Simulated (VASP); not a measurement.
ErO: equation of state with PBE

The system is ErO.

```
Er O
1.0
     3.96325    0.00000    0.00000
    -1.98162    3.43227    0.00000
     0.00000    0.00000    4.76082
Er O
2 2
Direct
  0.66667 0.33333 0.25000
  0.33333 0.66667 0.75000
  0.66667 0.33333 0.75000
  0.33333 0.66667 0.25000
```

The cell comes from a database or a generator and needn't be the stable form of this composition.

```yaml
Program: VASP 6.6.1
Task: equation of state
Functional: PBE
Potentials_or_basis: VASP PAW PBE potentials, release 64 (Er, O)
Cutoff: 520 eV
k_mesh: 8 × 8 × 6
Occupations: fermi-dirac, width 0.05 eV
Spin: collinear spin, ferromagnetic start
Starting_moments: "[3.0, 3.0, 0.0, 0.0] μB"
```

* Equilibrium volume: 16.85 Å³/atom (rough: see the caveat)
* Bulk modulus at fixed shape and positions: 154 GPa (rough)

Energy against volume, from the lowest point:
| volume (Å³/atom) | energy (meV/atom) |
| --- | --- |
| 15.219 | 79.03 |
| 15.543 | 56.35 |
| 15.866 | 22.82 |
| 16.190 | 10.75 |
| 16.514 | 3.30 |
| 16.838 | 0.00 |
| 17.162 | 0.47 |

All runs of the series together: 92 min on 1 thread of Intel(R) Xeon(R) 6975P-C (Granite Rapids), with other jobs on the host.

Caveat: the fit is doubtful: noisy points or a state that changes with volume; the magnetic or orbital state may not be the lowest; the cell was scaled at fixed shape and fractional positions, which overstates the stiffness of a crystal with free parameters, most of all of layers and chains; without U or exact exchange the f levels are misplaced, which can close gaps and shift moments and volumes. The state reached can hang on the start; a lower one may exist.
